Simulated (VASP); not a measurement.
Crystal: TbCu2S2.

```
CELL_PARAMETERS angstrom
3.95395 0.00000 0.00000
-1.97698 3.42422 0.00000
0.00000 0.00000 6.37189
ATOMIC_POSITIONS crystal
Tb 0.00000 0.00000 0.00000
Cu 0.33333 0.66667 0.32851
Cu 0.66667 0.33333 0.67149
S 0.33333 0.66667 0.72949
S 0.66667 0.33333 0.27051
```

The cell comes from a database or a generator and needn't be the stable form of this composition.

```yaml
Program: VASP 6.6.1
Task: single point
Functional: PBE
Potentials_or_basis: VASP PAW PBE potentials, release 64 (Tb, Cu, S)
Cutoff: 520 eV
k_mesh: 8 × 8 × 4
Occupations: fermi-dirac, width 0.05 eV
Spin: collinear spin, ferromagnetic start
Starting_moments: "[6.0, 0.6, 0.6, 0.0, 0.0] μB"
```

On this cell: pressure 1.5 GPa; largest force 0.205 eV/Å; net moment 5.49 μB per cell; site moments Tb +5.48; Cu -0.02; S -0.02 μB; band gap on the k mesh none (metal or under the smearing width).

The same run follows on a disturbed copy (atoms moved at random, drawn with an rms of 0.05 Å):

```
CELL_PARAMETERS angstrom
3.95395 0.00000 0.00000
-1.97698 3.42422 0.00000
0.00000 0.00000 6.37189
ATOMIC_POSITIONS crystal
Tb 0.99775 0.01192 0.00639
Cu 0.31456 0.63196 0.33346
Cu 0.66509 0.32941 0.67272
S 0.34022 0.66658 0.72954
S 0.67475 0.34207 0.26394
```

Problem. What does the disturbed cell give?

Solution. The energy (extrapolated to zero smearing) moves by +10.7 meV/atom; pressure 1.9 GPa; largest force 0.567 eV/Å; net moment 5.48 μB per cell; site moments Tb +5.47; Cu -0.02, -0.01; S -0.01, -0.02 μB; band gap on the k mesh none (metal or under the smearing width).

Forces in eV/Å, atoms in the order of the input:
```
Tb   0.263 -0.255 -0.411
Cu   0.107  0.457  0.319
Cu   0.068  0.049 -0.190
S   -0.200  0.098  0.127
S   -0.238 -0.349  0.154
```

Stress tensor (GPa, compression positive):
```
 2.42 -0.05  0.07
-0.05  1.26  0.55
 0.07  0.55  2.11
```

Caveats: the magnetic or orbital state may not be the lowest; spin-orbit coupling is left out, which moves the levels of the heavy elements; without U or exact exchange the f levels are misplaced, which can close gaps and shift moments and volumes.

Timing: of two timed runs behind this (PBE single point; inputs of 5 atoms), the shorter took 6.7 min of wall time and the longer 58 min, on one MPI rank of Intel Xeon Platinum 8488C (Sapphire Rapids) or Intel Xeon Platinum 8559C (Emerald Rapids). Launch command: `mpirun -np 1 vasp_std > vasp.out`. The hosts were shared with other jobs, which can slow a run.
